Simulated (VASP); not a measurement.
# HfMoC2 (Pmm2) in VASP: single point with PBEsol

Aim: the single point of HfMoC2 with PBEsol.

Everything below comes from runs of VASP 6.6.1. Logs are shortened: lines on timing, memory, paths and dates and some standing lists are left out, and cuts for length are marked.

### Step 1. The cell of the first run

The structure is orthorhombic, space group Pmm2 (No. 25). Conventional cell: a = 2.837 Å, b = 3.137 Å, c = 5.196 Å, α = 90.00°, β = 90.00°, γ = 90.00°. Within 2.9 Å of Mo (site symmetry mm2) lie 6 C at 2.20 to 2.44 Å and 2 Mo at 2.84 Å and 2 Hf at 2.88 Å. Hf (site symmetry mm2) has 6 C at 2.26 to 2.29 Å and 2 Hf at 2.84 Å and 2 Mo at 2.88 Å within 3.0 Å. Within 2.9 Å of C (site symmetry mm2) lie 4 Mo at 2.20 Å and 2 Hf at 2.29 Å and 2 C at 2.84 Å. Within 3.2 Å of C (site symmetry mm2) lie 4 Hf at 2.26 Å and 2 Mo at 2.44 Å and 8 C at 2.84 to 3.14 Å.

### Step 2. Single point, PBEsol (W replaced by Hf, lengths x 1.017, strained)

INCAR reads:

```
SYSTEM = HfMoC2
ALGO     = Normal         ! electronic algorithm
EDIFF    = 1E-6           ! SCF threshold, eV
ENCUT    = 520            ! plane-wave cutoff, eV
GGA      = PS             ! functional
ISIF     = 2              ! what is computed and relaxed
ISMEAR   = 0              ! smearing method
LASPH    = .True.         ! aspherical terms in the spheres
LCHARG   = .True.         ! write CHGCAR
LELF     = .True.         ! ELF
LREAL    = .False.        ! projectors in reciprocal space
LVHAR    = .True.       
LWAVE    = .False.        ! write WAVECAR
NBANDS   = 24             ! bands
NELM     = 100            ! most SCF steps
PREC     = Accurate       ! precision mode
SIGMA    = 0.1            ! smearing width, eV
```

KPOINTS reads:

```
k-points
0
Gamma
  14 14 8
  0 0 0
```

POSCAR reads:

```
HfMoC2
1.0
    2.8371588370      0.0000000000      0.0000000000
    0.0000000000      3.1369540159      0.0000000000
    0.0000000000      0.0000000000      5.1958226934
Mo Hf C
1 1 2
Direct
    0.5000000000      0.5000000000      0.1332375731
    0.5000000000      0.0000000000      0.6687318556
    0.0000000000      0.0000000000      1.0155884162
    0.0000000000      0.5000000000      0.5157441450
```

Potentials or basis: VASP PAW PBE potentials, release 64 (Mo_sv, Hf_pv, C).

Launch:

```
$ cat potpaw_PBE.64/Mo_sv/POTCAR potpaw_PBE.64/Hf_pv/POTCAR potpaw_PBE.64/C/POTCAR > POTCAR
$ mpirun -np 1 vasp_std > vasp.out
```

OUTCAR:

```text
SYSTEM = HfMoC2
   EDIFF = 1E-6
   ENCUT = 520
   GGA = PS
   ISIF = 2
   ISMEAR = 0
   LASPH = .True.
   LREAL = .False.
   NELM = 100
   PREC = Accurate

 ion  position               nearest neighbor table
   1  0.500  0.500  0.133-   3 2.20   3 2.20   3 2.20   3 2.20   4 2.44   4 2.44   2 2.88   2 2.88
                             2 3.19   2 3.19
   2  0.500  0.000  0.669-   4 2.26   4 2.26   4 2.26   4 2.26   3 2.29   3 2.29   1 2.88   1 2.88
                             1 3.19   1 3.19
   3  0.000  0.000  0.016-   1 2.20   1 2.20   1 2.20   1 2.20   2 2.29   2 2.29
   4  0.000  0.500  0.516-   2 2.26   2 2.26   2 2.26   2 2.26   1 2.44   1 2.44

  LATTYP: Found a simple orthorhombic cell.
 ALAT       =     2.8371588370
 B/A-ratio  =     1.1056673934
 C/A-ratio  =     1.8313471300

  Lattice vectors:

 A1 = (   2.8371588370,   0.0000000000,   0.0000000000)
 A2 = (   0.0000000000,   3.1369540159,   0.0000000000)
 A3 = (   0.0000000000,   0.0000000000,   5.1958226934)

Analysis of symmetry for initial positions (statically):
=====================================================================
 Subroutine PRICEL returns:
 Original cell was already a primitive cell.

 Routine SETGRP: Setting up the symmetry group for a
 simple orthorhombic supercell.

 Subroutine GETGRP returns: Found  4 space group operations
 (whereof  4 operations were pure point group operations)
 out of a pool of  8 trial point group operations.

The static configuration has the point symmetry C_2v.

Analysis of symmetry for dynamics (positions and initial velocities):
=====================================================================
 Subroutine PRICEL returns:
 Original cell was already a primitive cell.

 Routine SETGRP: Setting up the symmetry group for a
 simple orthorhombic supercell.

 Subroutine GETGRP returns: Found  4 space group operations
 (whereof  4 operations were pure point group operations)
 out of a pool of  8 trial point group operations.

The dynamic configuration has the point symmetry C_2v.

 Subroutine INISYM returns: Found  4 space group operations
 (whereof  4 operations are pure point group operations),
 and found     1 'primitive' translations

----------------------------------------------------------------------------------------

                                     Primitive cell

  volume of cell :      46.2430

  direct lattice vectors                    reciprocal lattice vectors
     2.837158837  0.000000000  0.000000000     0.352465286  0.000000000  0.000000000
     0.000000000  3.136954016  0.000000000     0.000000000  0.318780573  0.000000000
     0.000000000  0.000000000  5.195822693     0.000000000  0.000000000  0.192462303

  length of vectors
     2.837158837  3.136954016  5.195822693     0.352465286  0.318780573  0.192462303

  position of ions in fractional coordinates (direct lattice)
     0.500000000  0.500000000  0.133237573
     0.500000000  0.000000000  0.668731856
     0.000000000  0.000000000  0.015588416
     0.000000000  0.500000000  0.515744145

  ion indices of the primitive-cell ions
   primitive index   ion index
                 1           1
                 2           2
                 3           3
                 4           4

----------------------------------------------------------------------------------------

 KPOINTS: k-points

Automatic generation of k-mesh.
 Grid dimensions read from file:
 generate k-points for:   14   14    8

 Generating k-lattice:

  Cartesian coordinates                     Fractional coordinates (reciprocal lattice)
     0.025176092  0.000000000  0.000000000     0.071428571  0.000000000  0.000000000
     0.000000000  0.022770041  0.000000000     0.000000000  0.071428571  0.000000000
     0.000000000  0.000000000  0.024057788     0.000000000  0.000000000  0.125000000

  Length of vectors
     0.025176092  0.022770041  0.024057788

  Shift w.r.t. Gamma in fractional coordinates (k-lattice)
     0.000000000  0.000000000  0.000000000

 Subroutine IBZKPT returns following result:
 ===========================================

 Found    320 irreducible k-points:

 Following reciprocal coordinates:
            Coordinates               Weight
  0.000000  0.000000  0.000000      1.000000
  0.071429  0.000000  0.000000      2.000000
  0.142857  0.000000  0.000000      2.000000
  0.214286  0.000000  0.000000      2.000000
  0.285714  0.000000  0.000000      2.000000
  0.357143  0.000000  0.000000      2.000000
[... 16 lines left out ...]
  0.428571  0.142857  0.000000      4.000000
  0.500000  0.142857  0.000000      2.000000
 [... further k-points ...]
   k-points           NKPTS =    320   k-points in BZ     NKDIM =    320   number of bands    NBANDS=     24
   number of dos      NEDOS =    301   number of ions     NIONS =      4
   total plane-waves  NPLWV =  23040
   dimension x,y,z NGX =    24 NGY =   24 NGZ =   40
   dimension x,y,z NGXF=    48 NGYF=   48 NGZF=   80
   ions per type =               1   1   2
   NGX,Y,Z   is equivalent  to a cutoff of  14.06, 12.72, 12.80 a.u.
   NGXF,Y,Z  is equivalent  to a cutoff of  28.13, 25.44, 25.60 a.u.
 SYSTEM =  HfMoC2
   PREC   = accura    normal or accurate (medium, high low for compatibility)
   ISTART =      0    job   : 0-new  1-cont  2-samecut
   ICHARG =      2    charge: 1-file 2-atom 10-const
   ISPIN  =      1    spin polarized calculation?
   LNONCOLLINEAR =      F non collinear calculations
   LSORBIT =      F    spin-orbit coupling
   LASPH  =      T    aspherical Exc in radial PAW
   ENCUT  =  520.0 eV  38.22 Ry    6.18 a.u.   5.28  5.83  9.66*2*pi/ulx,y,z
   NELM   =    100;   NELMIN=  2; NELMDL= -5     # of ELM steps
   EDIFF  = 0.1E-05   stopping-criterion for ELM
   LREAL  =      F    real-space projection
   EDIFFG = 0.1E-04   stopping-criterion for IOM
   NSW    =      0    number of steps for IOM
   IBRION =     -1    ionic relax: 0-MD 1-quasi-New 2-CG
   NFREE  =      0    steps in history (QN), initial steepest desc. (CG)
   ISIF   =      2    stress and relaxation
   ISYM   =      2    0-nonsym 1-usesym 2-fastsym
   POTIM  = 0.5000    time-step for ionic-motion
   TEBEG  =    0.0;   TEEND  =   0.0 temperature during run
   PSTRESS=    0.0 pullay stress
   NELECT =      32.0000    total number of electrons
   NUPDOWN=      -1.0000    fix difference up-down
   EMIN   =  10.00;   EMAX   =-10.00  energy-range for DOS
   EFERMI =   0.00;   METHOD = LEGACY
   ISMEAR =     0;   SIGMA  =   0.10  broadening in eV -4-tet -1-fermi 0-gaus
   EFERMI_NEDOS =   21; number of points for ismear=-14 and -15
   IALGO  =     38    algorithm
   IMIX   =      4    mixing-type and parameters
     AMIX     =   0.40;   BMIX     =  1.00
     AMIX_MAG =   1.60;   BMIX_MAG =  1.00
  volume/ion in A,a.u.               =      11.56        78.02
  Fermi-wavevector in a.u.,A,eV,Ry     =   1.448025  2.736371 28.528382  2.096777
  Thomas-Fermi vector in A             =   2.565913
   LORBIT       =      0    0 simple, 1 ext, 2 COOP (PROOUT), +10 PAW based schemes
   GGA     = PS    functional components
   LHFCALC =     F    Hartree Fock is set to
   AEXX    =    0.0000 exact exchange contribution
   IVDW    =     0    specifies the selected vdW correction
   LEPSILON=     F    determine dielectric tensor
   LRPA    =     F    only Hartree local field effects (RPA)
 non-spin polarized calculation
 Gauss-broadening in eV      SIGMA  =   0.10
  energy-cutoff  :      520.00
  volume of cell :       46.24
 maximum number of plane-waves:      1276
 NGX is ok and might be reduce to    24
   NGX = 11   NGY = 11   NGZ = 19

 number of electron      31.9999998 magnetization

 Free energy of the ion-electron system (eV)
  ---------------------------------------------------
  ext. energy  EPLUGINS =         0.00000000
  ---------------------------------------------------
  free energy    TOTEN  =       -41.18729531 eV

  energy without entropy =      -41.17259843  energy(sigma->0) =      -41.17994687

 E-fermi :   8.1638     XC(G=0): -12.9430

 val. band max:        8.1635433800   @ k =   0.5000   0.5000   0.1250
 cond. band min:       8.1652190369   @ k =   0.2857   0.5000   0.3750
 fundamental gap:      0.0016756569
 Fermi energy:         8.1637586869

 k-point     1 :       0.0000    0.0000    0.0000
  band No.  band energies     occupation
      1     -52.7610      2.00000
      2     -26.8896      2.00000
      3     -26.8406      2.00000
      4     -26.4957      2.00000
      5     -21.2521      2.00000
      6     -20.8462      2.00000
[... 16 lines left out ...]
     23      14.7431      0.00000
     24      15.3815      0.00000

 k-point     2 :       0.0714    0.0000    0.0000
  band No.  band energies     occupation
      1     -52.7573      2.00000
      2     -26.8851      2.00000
      3     -26.8362      2.00000
      4     -26.5334      2.00000
      5     -21.2432      2.00000
      6     -20.8385      2.00000
[... 16 lines left out ...]
     23      14.6591      0.00000
     24      15.6189      0.00000

 k-point     3 :       0.1429    0.0000    0.0000
  band No.  band energies     occupation
      1     -52.7469      2.00000
      2     -26.8727      2.00000
      3     -26.8239      2.00000
      4     -26.6379      2.00000
      5     -21.2181      2.00000
      6     -20.8168      2.00000
[... 16 lines left out ...]
     23      14.8112      0.00000
     24      15.2162      0.00000

 k-point     4 :       0.2143    0.0000    0.0000
  band No.  band energies     occupation
      1     -52.7318      2.00000
      2     -26.8550      2.00000
      3     -26.8060      2.00000
      4     -26.7862      2.00000
      5     -21.1814      2.00000
      6     -20.9540      2.00000
[... 16 lines left out ...]
     23      14.6850      0.00000
     24      15.1518      0.00000

 k-point     5 :       0.2857    0.0000    0.0000
  band No.  band energies     occupation
      1     -52.7150      2.00000
      2     -26.9487      2.00000
      3     -26.8340      2.00000
      4     -26.7861      2.00000
      5     -21.2426      2.00000
      6     -21.1402      2.00000
[... 451 lines left out ...]
 k-point    22 :       0.3571    0.1429    0.0000
  band No.  band energies     occupation
      1     -52.6955      2.00000
      2     -27.0822      2.00000
      3     -26.8293      2.00000
      4     -26.8037      2.00000
      5     -21.4734      2.00000
      6     -21.0974      2.00000
[... 16 lines left out ...]
     23      15.2449      0.00000
     24      15.5734      0.00000

 k-point    23 :       0.4286    0.1429    0.0000
  band No.  band energies     occupation
      1     -52.6849      2.00000
      2     -27.1790      2.00000
      3     -26.8162      2.00000
      4     -26.7911      2.00000
      5     -21.6394      2.00000
      6     -21.0712      2.00000
[... 16 lines left out ...]
     23      15.4138      0.00000
     24      16.1482      0.00000

 k-point    24 :       0.5000    0.1429    0.0000
  band No.  band energies     occupation
      1     -52.6812      2.00000
      2     -27.2133      2.00000
      3     -26.8115      2.00000
      4     -26.7866      2.00000
      5     -21.6976      2.00000
      6     -21.0618      2.00000
[... 16 lines left out ...]
     23      15.5260      0.00000
     24      16.4372      0.00000

 [... further k-points ...]
[... 5 lines left out ...]
  --------------------------------------------------------------------------------------
  -------------------------------------------------------------------------------------
  Total        1.8678103     -1.6274804      0.0496968      0.0000000      0.0000000      0.0000000
  in kB       64.7138494    -56.3871598      1.7218417      0.0000000      0.0000000      0.0000000
  external PRESSURE =       3.3495105 kB  Pullay stress =       0.0000000 kB

 VOLUME and BASIS-vectors are now :
 -----------------------------------------------------------------------------
  energy-cutoff  :      520.00
  volume of cell :       46.24
      direct lattice vectors                 reciprocal lattice vectors
     2.837158837  0.000000000  0.000000000     0.352465286  0.000000000  0.000000000
     0.000000000  3.136954016  0.000000000     0.000000000  0.318780573  0.000000000
     0.000000000  0.000000000  5.195822693     0.000000000  0.000000000  0.192462303

 POSITION                                       TOTAL-FORCE (eV/Angst)
 -----------------------------------------------------------------------------------
      1.41858      1.56848      0.69228         0.000000      0.000000      3.620865
      1.41858      0.00000      3.47461         0.000000      0.000000     -2.049671
      0.00000      0.00000      0.08099         0.000000      0.000000      0.687829
      0.00000      1.56848      2.67972         0.000000      0.000000     -2.259023
 -----------------------------------------------------------------------------------
    total drift:                                0.000000      0.000000     -0.000256

  FREE ENERGIE OF THE ION-ELECTRON SYSTEM (eV)
  ---------------------------------------------------
  free  energy   TOTEN  =       -41.1872953133 eV

  energy  without entropy=      -41.1725984325  energy(sigma->0) =      -41.17994687
```

Run time: 1.8 min. Hardware: 1 thread of Intel Xeon 6975P-C (Granite Rapids), shared host; peak memory 0.45 GiB.

What came out:

- Free energy: -41.1873 eV
- Pressure: 0.3 GPa
- Largest force: 3.621 eV/Å
- Band gap on the k mesh: zero (bands 16 and 17 overlap by 0.99 eV)

Forces in eV/Å, atoms in the order of the input:
```
Mo   0.000  0.000  3.621
Hf   0.000  0.000 -2.050
C    0.000  0.000  0.688
C    0.000  0.000 -2.259
```

Caveat: the cell differs from its parent crystal (W replaced by Hf, lengths x 1.017, strained); the PAW data sets were made with another functional, which shifts forces and pressure a little; spin-orbit coupling is left out, which moves the levels of the heavy elements.
